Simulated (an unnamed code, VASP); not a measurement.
## GaN in two plane-wave programs

Wanted: the spread between two codes on one cell, functional and k mesh. The cell is taken from a series of runs on this material, whose earlier steps may have relaxed, scaled, displaced or heated it; both programs get it as it stands.

Method: plane waves, with VASP 6.6.1 beside it; LDA, in the unnamed code.

### Step 1. Starting point

It takes space group Fm-3m (No. 225, cubic). The conventional cell has a = 4.183 Å, b = 4.183 Å, c = 4.183 Å, α = 90.00°, β = 90.00°, γ = 90.00°. Nearest to Ga lie 6 N at 2.09 Å. N has 6 Ga at 2.09 Å nearest. Farther neighbours and most contacts between anions are not listed.

### Step 2. VASP: relaxation of cell and atoms, LDA

The relaxed volume is the usual yardstick between codes: in a stiff, nearly cubic crystal its relative difference is about their pressure difference at one cell divided by the bulk modulus.

Lines of VASP's logs that name or quote its potential files are left out.

INCAR

```
SYSTEM = GaN
PREC = Accurate
ENCUT = 600
EDIFF = 1E-07
NELM = 120
ISMEAR = 0
SIGMA = 0.02
LREAL = .FALSE.
ALGO = Normal
GGA = CA
NBANDS = 15
LORBIT = 11
LWAVE = .FALSE.
LCHARG = .FALSE.
ISIF = 3
IBRION = 2
NSW = 80
EDIFFG = -0.005
LASPH = .TRUE.
GGA_COMPAT = .FALSE.
NELMIN = 4
EFERMI = MIDGAP
KPAR = 2
```

POSCAR

```
GaN
1.0
    0.0000000000      2.0912990000      2.0912990000
    2.0912990000      0.0000000000      2.0912990000
    2.0912990000      2.0912990000      0.0000000000
Ga N
1 1
Direct
    0.0000000000      0.0000000000      0.0000000000
    0.5000000000      0.5000000000      0.5000000000
```

KPOINTS

```
Automatic mesh
0
Gamma
12 12 12
0 0 0
```

Potentials, in the order of the species: Ga_d and N (LDA family, release 64).

Launch:

```
$ mpirun -np 2 vasp_std
```

Numbers of over 12 decimals in the logs are rounded to 6 here.

What it wrote:

```text
[banner, memory and clock lines left out]
running    2 mpi-ranks, on    1 nodes
 distrk:  each k-point on    1 cores,    2 groups
 distr:  one band on    1 cores,    1 groups

 POSCAR found type information on POSCAR GaN
 POSCAR found :  2 types and       2 ions
 LDA part: xc-table for (Slater(with rela. corr.)+CA(PZ))
 , standard interpolation
 POSCAR, INCAR and KPOINTS ok, starting setup
 FFT: planning ... GRIDC
 FFT: planning ... GRID_SOFT
 FFT: planning ... GRID
 WAVECAR not read
 entering main loop
       N       E                     dE             d eps       ncg     rms          rms(c)
DAV:   1     0.802073429678E+02    0.80207E+02   -0.10077E+04  2496   0.249E+03
DAV:   2    -0.996055868927E+01   -0.90168E+02   -0.83995E+02  2475   0.354E+02
DAV:   3    -0.148995787816E+02   -0.49390E+01   -0.49194E+01  2475   0.699E+01
DAV:   4    -0.149416288119E+02   -0.42050E-01   -0.42045E-01  2623   0.665E+00
DAV:   5    -0.149421165101E+02   -0.48770E-03   -0.48769E-03  2634   0.688E-01    0.724E+00
DAV:   6    -0.131405339373E+02    0.18016E+01   -0.45987E+00  3057   0.444E+01    0.238E+00
DAV:   7    -0.131094934115E+02    0.31041E-01   -0.19359E-01  2531   0.515E+00    0.148E+00
DAV:   8    -0.130844508494E+02    0.25043E-01   -0.38308E-02  2562   0.221E+00    0.448E-01
DAV:   9    -0.130831738215E+02    0.12770E-02   -0.57601E-03  2647   0.180E+00    0.106E-01
DAV:  10    -0.130830627736E+02    0.11105E-03   -0.51474E-04  2545   0.285E-01    0.114E-02
DAV:  11    -0.130830607956E+02    0.19779E-05   -0.26203E-05  2661   0.535E-02    0.100E-02
DAV:  12    -0.130830608180E+02   -0.22315E-07   -0.10103E-06  2699   0.177E-02    0.310E-03
DAV:  13    -0.130830608040E+02    0.13922E-07   -0.53511E-08  1598   0.249E-03
   1 F= -.13083061E+02 E0= -.13083061E+02  d E =-.130831E+02
[...]
2 F= -.13083042E+02 E0= -.13083042E+02  d E =0.190889E-04
[...]
3 F= -.13083316E+02 E0= -.13083316E+02  d E =-.255199E-03
[...]
4 F= -.13083313E+02 E0= -.13083313E+02  d E =-.251712E-03
 curvature:  -0.22 expect dE=-0.431E-05 dE for cont linesearch -0.431E-05
 ZBRENT: interpolating
 opt :   0.5182  next Energy=   -13.083318 (dE=-0.257E-03)
 bond charge predicted
       N       E                     dE             d eps       ncg     rms          rms(c)
DAV:   1    -0.130833237685E+02   -0.11253E-04   -0.10568E-04  2503   0.278E-01    0.178E-02
DAV:   2    -0.130833171096E+02    0.66588E-05   -0.86036E-06  2699   0.989E-02    0.833E-03
DAV:   3    -0.130833152816E+02    0.18281E-05   -0.18728E-06  2412   0.523E-02    0.170E-03
DAV:   4    -0.130833151030E+02    0.17855E-06   -0.25607E-07  1962   0.704E-03    0.165E-04
DAV:   5    -0.130833151035E+02   -0.49522E-09   -0.15726E-08  1094   0.146E-03
   5 F= -.13083315E+02 E0= -.13083315E+02  d E =-.254299E-03
 curvature:  -0.09 expect dE=-0.192E-06 dE for cont linesearch -0.192E-06
 trial: gam= 0.00000 g(F)=  0.137E-59 g(S)=  0.225E-05 ort =-0.481E-04 (trialstep = 0.904E+00)
 search vector abs. value=  0.225E-05
 reached required accuracy - stopping structural energy minimisation
```

From OUTCAR (step 2):

```text
ion  position               nearest neighbor table
   1  0.000  0.000  0.000-   2 2.09   2 2.09   2 2.09   2 2.09   2 2.09   2 2.09
   2  0.500  0.500  0.500-   1 2.09   1 2.09   1 2.09   1 2.09   1 2.09   1 2.09

  LATTYP: Found a face centered cubic cell.
 ALAT       =     4.1825980000

 Subroutine GETGRP returns: Found 48 space group operations
 (whereof 48 operations were pure point group operations)

The static configuration has the point symmetry O_h .

 Found     72 irreducible k-points:

   k-points           NKPTS =     72   k-points in BZ     NKDIM =     72   number of bands    NBANDS=     15

   dimension x,y,z NGX =    24 NGY =   24 NGZ =   24
   dimension x,y,z NGXF=    48 NGYF=   48 NGZF=   48

   ENCUT  =  600.0 eV  44.10 Ry    6.64 a.u.   5.91  5.91  5.91*2*pi/ulx,y,z

   NELECT =      18.0000    total number of electrons

 k-points in reciprocal lattice and weights: Automatic mesh
   0.00000000  0.00000000  0.00000000       0.001
   0.08333333  0.00000000  0.00000000       0.005
   0.16666667  0.00000000  0.00000000       0.005
   0.25000000  0.00000000  0.00000000       0.005
   0.33333333  0.00000000  0.00000000       0.005
   0.41666667  0.00000000  0.00000000       0.005
   0.50000000  0.00000000  0.00000000       0.002
   0.08333333  0.08333333  0.00000000       0.003
   0.16666667  0.08333333  0.00000000       0.014
[...]
-0.33333333  0.50000000  0.16666667       0.007
  -0.25000000  0.50000000  0.25000000       0.003

 average (electrostatic) potential at core
       1 -62.5176       2 -59.1603

 E-fermi :   8.3199

 k-point     1 :       0.0000    0.0000    0.0000
  band No.  band energies     occupation
    ...
      5      -5.9630      2.00000
      6      -5.9630      2.00000
      7       7.4672      2.00000
      8       7.4672      2.00000
      9       7.4672      2.00000
     10      10.6456      0.00000
     11      22.8363      0.00000
     12      22.8363      0.00000
     13      22.8363      0.00000
     14      23.9363      0.00000
    ...

 k-point     2 :       0.0833    0.0000    0.0000
  band No.  band energies     occupation
    ...
      5      -5.9737      2.00000
      6      -5.9737      2.00000
      7       6.6257      2.00000
      8       7.4850      2.00000
      9       7.4850      2.00000
     10      11.3223      0.00000
     11      20.7856      0.00000
     12      22.2579      0.00000
     13      22.2579      0.00000
     14      23.8841      0.00000
    ...

 k-point     3 :       0.1667    0.0000    0.0000
  band No.  band energies     occupation
    ...
      5      -5.9741      2.00000
      6      -5.9741      2.00000
      7       4.9904      2.00000
      8       7.5389      2.00000
      9       7.5389      2.00000
     10      12.4103      0.00000
     11      18.8501      0.00000
     12      20.8165      0.00000
     13      20.8165      0.00000
     14      23.6752      0.00000
    ...

  Total       -0.0055726     -0.0055726     -0.0055726     -0.0000000     -0.0000000     -0.0000000
  in kB       -0.4859052     -0.4859052     -0.4859052     -0.0000000     -0.0000000     -0.0000000
  external PRESSURE =      -0.4859052 kB  Pullay stress =       0.0000000 kB

  energy-cutoff  :      600.00
  volume of cell :       18.37
      direct lattice vectors                 reciprocal lattice vectors
    -0.000000000  2.094418701  2.094418701    -0.238729725  0.238729725  0.238729725
     2.094418701 -0.000000000  2.094418701     0.238729725 -0.238729725  0.238729725
     2.094418701  2.094418701 -0.000000000     0.238729725  0.238729725 -0.238729725

 POSITION                                       TOTAL-FORCE (eV/Angst)
 -----------------------------------------------------------------------------------
      0.00000      0.00000      0.00000        -0.000000      0.000000      0.000000
      2.09442      2.09442      2.09442         0.000000      0.000000     -0.000000
 -----------------------------------------------------------------------------------
    total drift:                                0.000000     -0.000000     -0.000000

  FREE ENERGIE OF THE ION-ELECTRON SYSTEM (eV)
  ---------------------------------------------------
  free  energy   TOTEN  =       -13.0833151035 eV

  energy  without entropy=      -13.0833151035  energy(sigma->0) =      -13.08331510

 reached required accuracy - stopping structural energy minimisation

 total charge
# of ion       s       p       d       tot
------------------------------------------
    1        0.731   0.780  10.217  11.727
    2        1.223   2.480   0.000   3.703
--------------------------------------------------
tot          1.954   3.260  10.217  15.431

[... 3 further parts left out ...]
```

CONTCAR:

```
GaN
   1.00000000000000
    -0.0000000000000000    2.0944187007905133    2.0944187007905133
     2.0944187007905133   -0.0000000000000000    2.0944187007905133
     2.0944187007905133    2.0944187007905133   -0.0000000000000000
  Ga              N
     1     1
Direct
     0.0000000000000000    0.0000000000000000    0.0000000000000000
     0.5000000000000000    0.5000000000000000    0.5000000000000000
```

### Step 3. The unnamed code: relaxation of cell and atoms, LDA

The unnamed code runs on its default PAW (the set named soft_2) files.

The same cell, functional (in two slightly different forms), mesh and smearing now go to the unnamed code, which takes its cutoff from its data sets.

input.yaml

```yaml
crystal:
  lattice:
    - [0.0, 2.0912994728, 2.0912994728]
    - [2.0912994728, 0.0, 2.0912994728]
    - [2.0912994728, 2.0912994728, 0.0]
  atoms:
    - { symbol: Ga, position: [0.0, 0.0, 0.0] }
    - { symbol: "N", position: [0.5, 0.5, 0.5] }
kpoints:
  mp_grid: { grid: [12, 12, 12] }
hamiltonian:
  xc: lda
scf:
  occupations: { method: gaussian, width: 0.02 }
output:
  forces: true
  stress: true
  eigenvalues: true
relax:
  adjacent_minimum: "off"
  f_tol: 0.005
  max_steps: 80
  cell: { stress_tol: 0.05 }
```

Launch:

```
$ dft run input.yaml --threads 4 --pin off --max-ram 7168MiB --backend cpu --events-out ev --progress --plain --runs-dir out
```

What it wrote:

```text
Engine: dft, aarch64-unknown-linux-gnu
Pseudopotentials: kind: paw
Pseudopotential: Ga, paw, valence charge 13, recommended cutoff 420 eV (normal), Ga.paw
Pseudopotential: N, paw, valence charge 5, recommended cutoff 420 eV (normal), N.paw
Functional definition: SPW92
  exchange = slater_x
  correlation = pw_c
Crystal: 2 atoms, lattice volume = 18.293 Å³
Basis set: ecut = 420 eV, 339 PW (Γ)
Bands: 13, of which v1, the nominal top of the filled ones, is band 9 counted from 1 (8 counted from 0)
Symmetry: 48 space group operations
Space group: Fm-3m (ITA 225), of the structure as read, at distance tolerance 2.6e-5 Å
k-points: 72 of 1728
Non-local potential: Ga, projectors of the file, l = 0: 2, l = 1: 2, l = 2: 3, l = 3: 1
Non-local potential: N, projectors of the file, l = 0: 2, l = 1: 2, l = 2: 1
PAW form: soft (Blöchl's): semilocal exchange-correlation on the pseudo side does not see the compensation charge
PAW frozen core: Ga, regenerated for the run's functional, and the local potential with it (the file was generated under x = pbe(κ = 0.804, μ = 0.219515), c = pbe(β = 0.066725))
PAW frozen core: N, regenerated for the run's functional, and the local potential with it (the file was generated under x = pbe(κ = 0.804, μ = 0.219515), c = pbe(β = 0.066725))
PAW one-centre angular grid: Ga, 590 points (default); XC on 64 Gauss nodes
PAW one-centre angular grid: N, 110 points (default); XC on 64 Gauss nodes
Initial density: superposition of atomic densities (neutral atoms: chi_scale 0, normalization atom), corrected by the library's trained network
Initial wavefunctions: pseudopotential atomic-orbital guess
Functional: x = slater, c = lda
SCF iter   1: F=—  HF=-4081.224202 eV  |F-HF|=—  |Δ(HF+E_count)|=         —  Δρ=1.43e-2  dr2=3.45e-2  ethr=1.77e-3  ⟨swp⟩=4.6  Hψ=4939  notcnv=0
preconditioner: auto → none  [insulator: Δε(μ)=0.412 eV  Ē_g=19.530 eV  σ=0.020 eV  W_gap=1.00  n_scr=8 (ndim 8)  ℏωp=36.8 eV  f_vac=0.000  D(μ)=0.00/eV (n_scr^D=0)  ε∞_Penn≈4.6]
SCF iter   2: F=—  HF=-4081.214795 eV  |F-HF|=—  |Δ(HF+E_count)|=   9.41e-3  Δρ=5.49e-3  dr2=5.80e-3  ethr=1.92e-4  ⟨swp⟩=2.0  Hψ=1797  notcnv=0
SCF iter   3: F=—  HF=-4081.213199 eV  |F-HF|=—  |Δ(HF+E_count)|=   1.60e-3  Δρ=1.65e-3  dr2=1.81e-4  ethr=3.22e-5  ⟨swp⟩=2.5  Hψ=1634  notcnv=0
SCF iter   4: F=—  HF=-4081.213034 eV  |F-HF|=—  |Δ(HF+E_count)|=   1.65e-4  Δρ=4.16e-4  dr2=9.79e-6  ethr=1.01e-6  ⟨swp⟩=2.1  Hψ=1626  notcnv=0
SCF iter   5: F=—  HF=-4081.213031 eV  |F-HF|=—  |Δ(HF+E_count)|=   2.84e-6  Δρ=3.03e-5  dr2=5.83e-8  ethr=5.44e-8  ⟨swp⟩=2.5  Hψ=1578  notcnv=0
SCF iter   6: F=-4081.213031 eV  HF=-4081.213031 eV  |F-HF|=5.47e-10  |Δ(HF+E_count)|=   3.02e-8  Δρ=3.81e-6  dr2=1.74e-9  ethr=3.24e-10  ⟨swp⟩=4.6  Hψ=3509  notcnv=0
SCF 1 converged in 6 iterations: F = -4081.213031 eV  dr2 = 1.74e-9
  greatest PAW one-centre occupation: 0.997 electrons in one spin orbital (limit 2), on the Ga atom at site 0 (counted from 0), in its partial waves of l = 2
relax step   1: F+E_penalty+E_count = -4081.21303103 eV  Δ(F+E_penalty+E_count) = +0.000e0 eV  max|allowed force component| = 4.838e-29 eV/Å  Δτ_max = 0.0000 Å  P = -0.292 GPa  Ω = 18.293 Å³  (6 SCF iters, dr2 threshold 1.00e-7 eV, accepted)
[...]
relax step   2: F+E_penalty+E_count = -4081.21311197 eV  Δ(F+E_penalty+E_count) = -8.094e-5 eV  max|allowed force component| = 2.630e-29 eV/Å  Δτ_max = 0.0000 Å  P = -0.109 GPa  Ω = 18.280 Å³  energy of the carried Pulay correction = +6.450e-5 eV  (6 SCF iters, dr2 threshold 2.00e-7 eV, accepted)
[...]
relax step   3: F+E_penalty+E_count = -4081.21315287 eV  Δ(F+E_penalty+E_count) = -4.090e-5 eV  max|allowed force component| = 4.322e-30 eV/Å  Δτ_max = 0.0000 Å  P = -0.000 GPa  Ω = 18.272 Å³  energy of the carried Pulay correction = +1.028e-4 eV  (6 SCF iters, dr2 threshold 2.97e-8 eV, accepted)
[...]
relax step   4: F+E_penalty+E_count = -4081.21311692 eV  Δ(F+E_penalty+E_count) = +3.596e-5 eV  max|allowed force component| = 2.531e-30 eV/Å  Δτ_max = 0.0000 Å  P = -0.009 GPa  Ω = 18.272 Å³  stress off target by 8.62e-3 GPa  SCF on the basis re-selected at this cell (its energy is not comparable with the rows above)  (7 SCF iters)
basis re-selected at this cell: Δ(F+E_penalty+E_count) = +3.596e-5 eV, ΔP = -0.009 GPa vs the last step (what re-selecting the basis moved, of the pressure what is left beyond the Pulay correction that the steps carried, after the strain that the cell walked since its last selection, with what the two solves' SCF thresholds leave and, on support functions, any second-order correction that the steps lacked; it is no m [...]
SCF converged after 7 iterations
Free energy (F): -4081.213117 eV
Harris-Foulkes:  -4081.213117 eV  (|F-HF|=4.55e-13)
Internal energy: -4081.213117 eV  (E = F + TS)
E sigma→0 (E₀):  -4081.213117 eV
Fermi energy:    13.713980 eV
--- Per-component energies (eV) ---
  E_band       = 50.004136
  E_kinetic    = 249.388997
  E_local      = -1642.945931  (includes V_loc(G=0)·N_el)
  E_nonlocal   = 480.411096
  E_hartree    = 772.653336
  E_xc         = -128.266989
  E_vxc        = -134.921412  (∫ρ·V_xc dr)
  E_paw        = -2038.625601  (= ΣΔE_a)
  E_vpaw       = -447.235034  (= ΣTr[D̂ρ^β])
  E_aug_tail   = -0.000252  (compensation charges beyond the density's cutoff)
  E_ewald      = -1775.636297
  E_core_change = 1.808524  (= ΣΔE_core)
  E_smearing   = -0.000000  (= −TS)
  E_closure    = -0.000000  (closes the sum)
  Σ components = -4081.213117   (vs F -4081.213117, Δ=0.00e0)
--- Forces (eV/Å), atoms counted from 1 ---
  atom   1  Ga    -0.00000000     0.00000000     0.00000000
  atom   2  N      0.00000000    -0.00000000    -0.00000000
  max |Σ_I F_I| component: 4.42e-30 eV/Å
--- Stress (GPa, compression-positive) ---
       -0.008615      -0.000000       0.000000
        0.000000      -0.008615      -0.000000
        0.000000      -0.000000      -0.008615
  P = ⅓ Tr σ = -0.0086 GPa (-0.086 kbar)
--- Band table (eV; the first three rows and the last of 72) ---
  k-point 0: bands = [... 5 lower, -0.6340, 12.8471, 12.8471, 12.8471, 16.0695, 28.1540, 28.1540, 28.1540]
  k-point 1: bands = [... 5 lower, -0.6449, 12.0068, 12.8655, 12.8655, 16.7445, 26.1723, 27.6411, 27.6411]
  k-point 2: bands = [... 5 lower, -0.6459, 10.3669, 12.9199, 12.9199, 17.8329, 24.2586, 26.2329, 26.2329]
  k-point 71: bands = [... 5 lower, 2.3498, 7.8361, 7.8361, 8.6044, 18.6297, 23.4420, 23.8327, 23.8327]
--- Relaxed structure (3 steps of the walk, 3 accepted, 1 SCFs on fresh bases) ---
  F+E_penalty+E_count = -4081.21311692 eV   max|allowed force component| = 2.531e-30 eV/Å   (the final SCF, on the basis selected at the relaxed cell)
  cell:  # Å, volume = 18.2718 Å³
    - [0, 2.090502, 2.090502]
    - [2.090502, 0, 2.090502]
    - [2.090502, 2.090502, 0]
  atoms:
    - { symbol: Ga, position: [0, 0, 0] }
    - { symbol: N, position: [0.5, 0.5, 0.5] }
```

Elapsed: 3.2 s, on 4 threads of Arm Neoverse N1, shared host; peak memory 0.3 GiB.

Reading the cycles: dr2 is the Hartree energy of the density residual (eV), the measure of convergence; HF is the Harris–Foulkes estimate of the energy, which meets the free energy F at convergence.

### Step 4. Side by side

Known differences besides the potentials themselves: the two LDA forms differ slightly; the cutoff is 420 eV in the unnamed code and 600 eV in VASP; VASP's log shows a relativistic correction to its local exchange, the unnamed code's none; the unnamed code adds a Pulay correction to the stress that steers its cell, VASP none. Total energies have different zeros and are not compared.

Both answers:

```tsv
quantity	unnamed code	VASP	difference
volume (Å³)	18.27	18.37	-0.56 %
edge a after relaxation, in the typed setting (Å)	2.956	2.962	-0.19 %
```

(Part 1 of 2 ends here.)

[Lines on the potential files, build, host, timing and source positions are cut from VASP's logs without a mark.]

[Logs are printed without paths, hosts, clocks, repeated set-up lines and the standing remarks that a program may print on its own settings, such as how far it seeks lower states.]

[Hosts, paths, dates, database ids (printed as entryN), source tags and the programs' standing remarks are cut or masked in the printed files.]

[VASP runs that did not converge can be left out without a line of their own.]
